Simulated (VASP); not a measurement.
Write the native input for VASP 6.6.1 that does the following.

```
Task                   : relaxation of cell and atoms
Functional             : PBEsol
Potentials or basis    : VASP PAW PBE potentials, release 64 (Be, F)
Cutoff                 : 600 eV
k mesh                 : 6 × 6 × 4
Occupations            : gaussian, width 0.02 eV
Spin                   : no spin polarisation
Further INCAR settings : ALGO = Normal; EDIFF = 1e-07; IBRION = 2; EDIFFG = -0.005; NSW = 90; ISIF = 3
```

The structure of BeF2 lies in POSCAR:

```
BeF2
1.0
    4.7390000000      0.0000000000      0.0000000000
   -2.3695000000      4.1040943900      0.0000000000
    0.0000000000      0.0000000000      5.1875000000
Be F
3 6
Direct
    0.4700000000      0.0000000000      0.3333333300
    0.0000000000      0.4700000000      0.6666666700
    0.5300000000      0.5300000000      0.0000000000
    0.4164000000      0.2671000000      0.2131200000
    0.7329000000      0.1493000000      0.5464533300
    0.8507000000      0.5836000000      0.8797866700
    0.2671000000      0.4164000000      0.7868800000
    0.1493000000      0.7329000000      0.4535466700
    0.5836000000      0.8507000000      0.1202133300
```

These files were run (other wordings do the same):

INCAR

```
ALGO     = Normal         # electronic algorithm
EDIFF    = 1E-7           # SCF threshold, eV
EDIFFG   = -0.005         # ionic threshold
ENCUT    = 600            # plane-wave cutoff, eV
GGA      = PS             # functional
IBRION   = 2              # ionic algorithm
ISIF     = 3              # what is computed and relaxed
ISMEAR   = 0              # smearing method
LASPH    = True           # aspherical terms in the spheres
LCHARG   = False          # write CHGCAR
LREAL    = False          # projectors in reciprocal space
LWAVE    = False          # write WAVECAR
NELM     = 100            # most SCF steps
NSW      = 90             # ionic steps
PREC     = Accurate       # precision mode
SIGMA    = 0.02           # smearing width, eV
```

KPOINTS

```
k-points
0
Gamma
  6 6 4
```

Potentials or basis: VASP PAW PBE potentials, release 64 (Be, F).

Launch:

```sh
$ cat potpaw_PBE.64/Be/POTCAR potpaw_PBE.64/F/POTCAR > POTCAR
$ mpirun -np 1 vasp_std > vasp.out
```

It gave:

| Property | Result |
| --- | --- |
| Relaxed volume | 11.16 Å³/atom |
| Relaxed cell | a = 4.728 Å, b = 4.728 Å, c = 5.189 Å, α = 90.00°, β = 90.00°, γ = 120.00° |
| Space group after relaxing (to 0.05 Å) | P3_121 (No. 152) |
| Energy gained by relaxing | 1.1 meV/atom |
| Ionic steps | 15 |
| Pressure after relaxing | 0.0 GPa |
| Largest force after relaxing | 0.005 eV/Å |
| Band gap on the k mesh | 8.40 eV, indirect (least direct gap 8.55 eV) |

Caveat: the PAW data sets were made with another functional, which shifts forces and pressure a little.

Wall time 4.8 min on 1 thread of Intel(R) Xeon(R) 6975P-C (Granite Rapids), with other jobs on the host, peak memory 0.28 GiB.
